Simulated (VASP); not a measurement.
# La3Zn (Pm-3m) in VASP: further runs

The runs below take La3Zn through single point, with PBEsol.

All numbers are computed with VASP 6.6.1; they aren't measurements. Logs are shortened: lines on timing, memory, paths and dates and some standing lists are left out, and cuts for length are marked.

### 1 The cell of the first run

The structure is cubic, space group Pm-3m (No. 221). The conventional cell has a = 5.085 Å, b = 5.085 Å, c = 5.085 Å, α = 90.00°, β = 90.00°, γ = 90.00°. La (site symmetry 4/mmm) has 8 La at 3.60 Å and 4 Zn at 3.60 Å within 4.7 Å. Within 4.7 Å of Zn (site symmetry m-3m) lie 12 La at 3.60 Å.

### 2 Single point, PBEsol

INCAR

```
SYSTEM = La3Zn
ALGO = Normal ; EDIFF = 1E-6
ENCUT = 520 ; GGA = PS
ISIF = 2 ; ISMEAR = -1
LASPH = .TRUE. ; LCHARG = .FALSE.
LREAL = .FALSE. ; LWAVE = .FALSE.
NBANDS = 30 ; NELM = 80
PREC = Accurate ; SIGMA = 0.15
```

KPOINTS

```
k-points
0
G
  5 5 5
  0 0 0
```

POSCAR

```
La3Zn
1.0
    5.0847754205      0.0000000000      0.0000000000
    0.0000000000      5.0847754205      0.0000000000
    0.0000000000      0.0000000000      5.0847754205
La Zn
3 1
Direct
    0.0000000000      0.5000000000      0.5000000000
    0.5000000000      0.0000000000      0.5000000000
    0.5000000000      0.5000000000      0.0000000000
    0.0000000000      0.0000000000      0.0000000000
```

Potentials or basis: VASP PAW PBE potentials, release 64 (La, Zn).

Launch:

```sh
$ cat potpaw_PBE.64/La/POTCAR potpaw_PBE.64/Zn/POTCAR > POTCAR
$ mpirun -np 1 vasp_std > vasp.out
```

OUTCAR:

```text
SYSTEM = La3Zn
   EDIFF = 1E-6
   ENCUT = 520
   GGA = PS
   ISIF = 2
   ISMEAR = -1
   LASPH = .TRUE.
   LREAL = .FALSE.
   NELM = 80
   PREC = Accurate

 ion  position               nearest neighbor table
   1  0.000  0.500  0.500-   2 3.60   3 3.60   3 3.60   2 3.60   2 3.60   3 3.60   3 3.60   2 3.60

   2  0.500  0.000  0.500-   1 3.60   3 3.60   3 3.60   1 3.60   3 3.60   3 3.60   1 3.60   1 3.60

   3  0.500  0.500  0.000-   1 3.60   2 3.60   1 3.60   2 3.60   2 3.60   2 3.60   1 3.60   1 3.60

   4  0.000  0.000  0.000-

  LATTYP: Found a simple cubic cell.
 ALAT       =     5.0847754205

  Lattice vectors:

 A1 = (   5.0847754205,   0.0000000000,   0.0000000000)
 A2 = (   0.0000000000,   5.0847754205,   0.0000000000)
 A3 = (   0.0000000000,   0.0000000000,   5.0847754205)

Analysis of symmetry for initial positions (statically):
=====================================================================
 Subroutine PRICEL returns:
 Original cell was already a primitive cell.

 Routine SETGRP: Setting up the symmetry group for a
 simple cubic supercell.

 Subroutine GETGRP returns: Found 48 space group operations
 (whereof 48 operations were pure point group operations)
 out of a pool of 48 trial point group operations.

The static configuration has the point symmetry O_h .

Analysis of symmetry for dynamics (positions and initial velocities):
=====================================================================
 Subroutine PRICEL returns:
 Original cell was already a primitive cell.

 Routine SETGRP: Setting up the symmetry group for a
 simple cubic supercell.

 Subroutine GETGRP returns: Found 48 space group operations
 (whereof 48 operations were pure point group operations)
 out of a pool of 48 trial point group operations.

The dynamic configuration has the point symmetry O_h .

 Subroutine INISYM returns: Found 48 space group operations
 (whereof 48 operations are pure point group operations),
 and found     1 'primitive' translations

----------------------------------------------------------------------------------------

                                     Primitive cell

  volume of cell :     131.4666

  direct lattice vectors                    reciprocal lattice vectors
     5.084775420  0.000000000  0.000000000     0.196665520  0.000000000  0.000000000
     0.000000000  5.084775420  0.000000000     0.000000000  0.196665520  0.000000000
     0.000000000  0.000000000  5.084775420     0.000000000  0.000000000  0.196665520

  length of vectors
     5.084775420  5.084775420  5.084775420     0.196665520  0.196665520  0.196665520

  position of ions in fractional coordinates (direct lattice)
     0.000000000  0.500000000  0.500000000
     0.500000000  0.000000000  0.500000000
     0.500000000  0.500000000  0.000000000
     0.000000000  0.000000000  0.000000000

  ion indices of the primitive-cell ions
   primitive index   ion index
                 1           1
                 2           2
                 3           3
                 4           4

----------------------------------------------------------------------------------------

 KPOINTS: k-points

Automatic generation of k-mesh.
 Grid dimensions read from file:
 generate k-points for:    5    5    5

 Generating k-lattice:

  Cartesian coordinates                     Fractional coordinates (reciprocal lattice)
     0.039333104  0.000000000  0.000000000     0.200000000  0.000000000  0.000000000
     0.000000000  0.039333104  0.000000000     0.000000000  0.200000000  0.000000000
     0.000000000  0.000000000  0.039333104     0.000000000  0.000000000  0.200000000

  Length of vectors
     0.039333104  0.039333104  0.039333104

  Shift w.r.t. Gamma in fractional coordinates (k-lattice)
     0.000000000  0.000000000  0.000000000

 Subroutine IBZKPT returns following result:
 ===========================================

 Found     10 irreducible k-points:

 Following reciprocal coordinates:
            Coordinates               Weight
  0.000000  0.000000  0.000000      1.000000
  0.200000  0.000000  0.000000      6.000000
  0.400000  0.000000  0.000000      6.000000
  0.200000  0.200000  0.000000     12.000000
  0.400000  0.200000  0.000000     24.000000
  0.400000  0.400000  0.000000     12.000000
  0.200000  0.200000  0.200000      8.000000
  0.400000  0.200000  0.200000     24.000000
  0.400000  0.400000  0.200000     24.000000
  0.400000  0.400000  0.400000      8.000000
   k-points           NKPTS =     10   k-points in BZ     NKDIM =     10   number of bands    NBANDS=     30
   number of dos      NEDOS =    301   number of ions     NIONS =      4
   total plane-waves  NPLWV =  64000
   dimension x,y,z NGX =    40 NGY =   40 NGZ =   40
   dimension x,y,z NGXF=    80 NGYF=   80 NGZF=   80
   ions per type =               3   1
   NGX,Y,Z   is equivalent  to a cutoff of  13.08, 13.08, 13.08 a.u.
   NGXF,Y,Z  is equivalent  to a cutoff of  26.16, 26.16, 26.16 a.u.
 SYSTEM =  La3Zn
   PREC   = accura    normal or accurate (medium, high low for compatibility)
   ISTART =      0    job   : 0-new  1-cont  2-samecut
   ICHARG =      2    charge: 1-file 2-atom 10-const
   ISPIN  =      1    spin polarized calculation?
   LNONCOLLINEAR =      F non collinear calculations
   LSORBIT =      F    spin-orbit coupling
   LASPH  =      T    aspherical Exc in radial PAW
   ENCUT  =  520.0 eV  38.22 Ry    6.18 a.u.   9.45  9.45  9.45*2*pi/ulx,y,z
   NELM   =     80;   NELMIN=  2; NELMDL= -5     # of ELM steps
   EDIFF  = 0.1E-05   stopping-criterion for ELM
   LREAL  =      F    real-space projection
   EDIFFG = 0.1E-04   stopping-criterion for IOM
   NSW    =      0    number of steps for IOM
   IBRION =     -1    ionic relax: 0-MD 1-quasi-New 2-CG
   NFREE  =      0    steps in history (QN), initial steepest desc. (CG)
   ISIF   =      2    stress and relaxation
   ISYM   =      2    0-nonsym 1-usesym 2-fastsym
   POTIM  = 0.5000    time-step for ionic-motion
   TEBEG  =    0.0;   TEEND  =   0.0 temperature during run
   PSTRESS=    0.0 pullay stress
   NELECT =      45.0000    total number of electrons
   NUPDOWN=      -1.0000    fix difference up-down
   EMIN   =  10.00;   EMAX   =-10.00  energy-range for DOS
   EFERMI =   0.00;   METHOD = LEGACY
   ISMEAR =    -1;   SIGMA  =   0.15  broadening in eV -4-tet -1-fermi 0-gaus
   EFERMI_NEDOS =   21; number of points for ismear=-14 and -15
   IALGO  =     38    algorithm
   IMIX   =      4    mixing-type and parameters
     AMIX     =   0.40;   BMIX     =  1.00
     AMIX_MAG =   1.60;   BMIX_MAG =  1.00
  volume/ion in A,a.u.               =      32.87       221.80
  Fermi-wavevector in a.u.,A,eV,Ry     =   1.145180  2.164077 17.843198  1.311438
  Thomas-Fermi vector in A             =   2.281870
   LORBIT       =      0    0 simple, 1 ext, 2 COOP (PROOUT), +10 PAW based schemes
   GGA     = PS    functional components
   LHFCALC =     F    Hartree Fock is set to
   AEXX    =    0.0000 exact exchange contribution
   IVDW    =     0    specifies the selected vdW correction
   LEPSILON=     F    determine dielectric tensor
   LRPA    =     F    only Hartree local field effects (RPA)
 non-spin polarized calculation
  energy-cutoff  :      520.00
  volume of cell :      131.47
 maximum number of plane-waves:      3575
 NGX is ok and might be reduce to    40
   NGX = 19   NGY = 19   NGZ = 19

 number of electron      44.9999999 magnetization

 Free energy of the ion-electron system (eV)
  ---------------------------------------------------
  ext. energy  EPLUGINS =         0.00000000
  ---------------------------------------------------
  free energy    TOTEN  =       -17.83013745 eV

  energy without entropy =      -17.39428480  energy(sigma->0) =      -17.61221112

 E-fermi :   6.6070     XC(G=0):  -9.7666

 val. band max:        6.5471630079   @ k =   0.4000   0.4000   0.2000
 cond. band min:       6.6206938748   @ k =   0.4000   0.4000   0.2000
 fundamental gap:      0.0735308669
 Fermi energy:         6.6070003186

 k-point     1 :       0.0000    0.0000    0.0000
  band No.  band energies     occupation
      1     -26.2516      2.00000
      2     -25.9435      2.00000
      3     -25.9435      2.00000
      4     -10.4489      2.00000
      5     -10.4489      2.00000
      6     -10.4489      2.00000
[... 22 lines left out ...]
     29       8.4683      0.00001
     30       8.4747      0.00001

 k-point     2 :       0.2000    0.0000    0.0000
  band No.  band energies     occupation
      1     -26.2263      2.00000
      2     -25.9699      2.00000
      3     -25.9431      2.00000
      4     -10.3861      2.00000
      5     -10.3861      2.00000
      6     -10.3517      2.00000
[... 22 lines left out ...]
     29       8.3340      0.00002
     30       8.4712      0.00001

 k-point     3 :       0.4000    0.0000    0.0000
  band No.  band energies     occupation
      1     -26.1672      2.00000
      2     -26.0308      2.00000
      3     -25.9424      2.00000
      4     -10.2528      2.00000
      5     -10.2528      2.00000
      6     -10.0795      2.00000
[... 22 lines left out ...]
     29       7.9279      0.00030
     30       8.3346      0.00002

 k-point     4 :       0.2000    0.2000    0.0000
  band No.  band energies     occupation
      1     -26.2028      2.00000
      2     -25.9793      2.00000
      3     -25.9573      2.00000
      4     -10.4357      2.00000
      5     -10.3210      2.00000
      6     -10.1755      2.00000
[... 154 lines left out ...]
     29       8.2782      0.00003
     30       8.3208      0.00002

 k-point     9 :       0.4000    0.4000    0.2000
  band No.  band energies     occupation
      1     -26.0878      2.00000
      2     -26.0358      2.00000
      3     -26.0136      2.00000
      4     -10.6197      2.00000
      5     -10.2880      2.00000
      6     -10.0925      2.00000
[... 22 lines left out ...]
     29       8.3290      0.00002
     30       8.3907      0.00001

 k-point    10 :       0.4000    0.4000    0.4000
  band No.  band energies     occupation
      1     -26.0646      2.00000
      2     -26.0348      2.00000
      3     -26.0348      2.00000
      4     -10.8255      2.00000
      5     -10.2904      2.00000
      6     -10.2780      2.00000
[... 22 lines left out ...]
     29       8.1805      0.00006
     30       8.4118      0.00001

------------------------ aborting loop because EDIFF is reached ----------------------------------------

  FORCE on cell =-STRESS in cart. coord.  units (eV):
  Direction    XX          YY          ZZ          XY          YZ          ZX
  --------------------------------------------------------------------------------------
  -------------------------------------------------------------------------------------
  Total       -3.3846646     -3.3846646     -3.3846646     -0.0000000     -0.0000000      0.0000000
  in kB      -41.2487598    -41.2487598    -41.2487598     -0.0000000     -0.0000000      0.0000000
  external PRESSURE =     -41.2487598 kB  Pullay stress =       0.0000000 kB

 VOLUME and BASIS-vectors are now :
 -----------------------------------------------------------------------------
  energy-cutoff  :      520.00
  volume of cell :      131.47
      direct lattice vectors                 reciprocal lattice vectors
     5.084775420  0.000000000  0.000000000     0.196665520  0.000000000  0.000000000
     0.000000000  5.084775420  0.000000000     0.000000000  0.196665520  0.000000000
     0.000000000  0.000000000  5.084775420     0.000000000  0.000000000  0.196665520

 POSITION                                       TOTAL-FORCE (eV/Angst)
 -----------------------------------------------------------------------------------
      0.00000      2.54239      2.54239         0.000000      0.000000      0.000000
      2.54239      0.00000      2.54239         0.000000      0.000000      0.000000
      2.54239      2.54239      0.00000         0.000000      0.000000      0.000000
      0.00000      0.00000      0.00000         0.000000      0.000000      0.000000
 -----------------------------------------------------------------------------------
    total drift:                                0.000000     -0.000000     -0.000000

  FREE ENERGIE OF THE ION-ELECTRON SYSTEM (eV)
  ---------------------------------------------------
  free  energy   TOTEN  =       -17.8301374484 eV

  energy  without entropy=      -17.3942848010  energy(sigma->0) =      -17.61221112
```

Run time: 56 s. Hardware: 1 thread of Intel Xeon Platinum 8559C (Emerald Rapids), shared host; peak memory 0.26 GiB.

What came out:

| Property | Result |
| --- | --- |
| Free energy | -17.8301 eV |
| Pressure | -4.1 GPa |
| Band gap on the k mesh | zero (an odd number of electrons rules out a gap without spin polarisation) |

Levels at points of the mesh, in eV from the Fermi level:
| k point | band 20 | band 21 | band 22 | band 23 | band 24 | band 25 | band 26 | band 27 |
| --- | --- | --- | --- | --- | --- | --- | --- | --- |
| (0.00, 0.00, 0.00) | -0.77 | -0.77 | -0.77 | -0.74 | -0.74 | 1.29 | 1.29 | 1.29 |

Caveat: the cell stands under tension; the PAW data sets were made with another functional, which shifts forces and pressure a little; spin-orbit coupling is left out, which moves the levels of the heavy elements.

### 3 Single point, PBEsol

This run uses another cell than the first one, of 33.63 Å³/atom.

INCAR

```
SYSTEM = La3Zn
ALGO = Normal
EDIFF = 1E-6
ENCUT = 520
GGA = PS
ISIF = 2
ISMEAR = -1
LASPH = .TRUE.
LCHARG = .FALSE.
LREAL = .FALSE.
LWAVE = .FALSE.
NBANDS = 30
NELM = 60
PREC = Accurate
SIGMA = 0.15
```

KPOINTS is that of step 2.

POSCAR

```
La3Zn
1.0
    5.1238906147      0.0000000000      0.0000000000
    0.0000000000      5.1238906147      0.0000000000
    0.0000000000      0.0000000000      5.1238906147
La Zn
3 1
Direct
    0.0000000000      0.5000000000      0.5000000000
    0.5000000000      0.0000000000      0.5000000000
    0.5000000000      0.5000000000      0.0000000000
    0.0000000000      0.0000000000      0.0000000000
```

Potentials or basis: VASP PAW PBE potentials, release 64 (La, Zn).

Launch:

```sh
$ cat potpaw_PBE.64/La/POTCAR potpaw_PBE.64/Zn/POTCAR > POTCAR
$ mpirun -np 1 vasp_std > vasp.out
```

Wall time 53 s (1 thread of Intel Xeon Platinum 8559C (Emerald Rapids), shared host); peak memory 0.26 GiB.

It converged, with:

* Free energy: -17.7468 eV
* Pressure: -4.6 GPa
* Band gap on the k mesh: zero (an odd number of electrons rules out a gap without spin polarisation)

Levels at points of the mesh, in eV from the Fermi level:
```csv
k point,band 20,band 21,band 22,band 23,band 24,band 25,band 26,band 27
"(0.00, 0.00, 0.00)",-0.73,-0.73,-0.73,-0.72,-0.72,1.26,1.26,1.26
```

Caveat: the cell stands under tension; the PAW data sets were made with another functional, which shifts forces and pressure a little; spin-orbit coupling is left out, which moves the levels of the heavy elements.
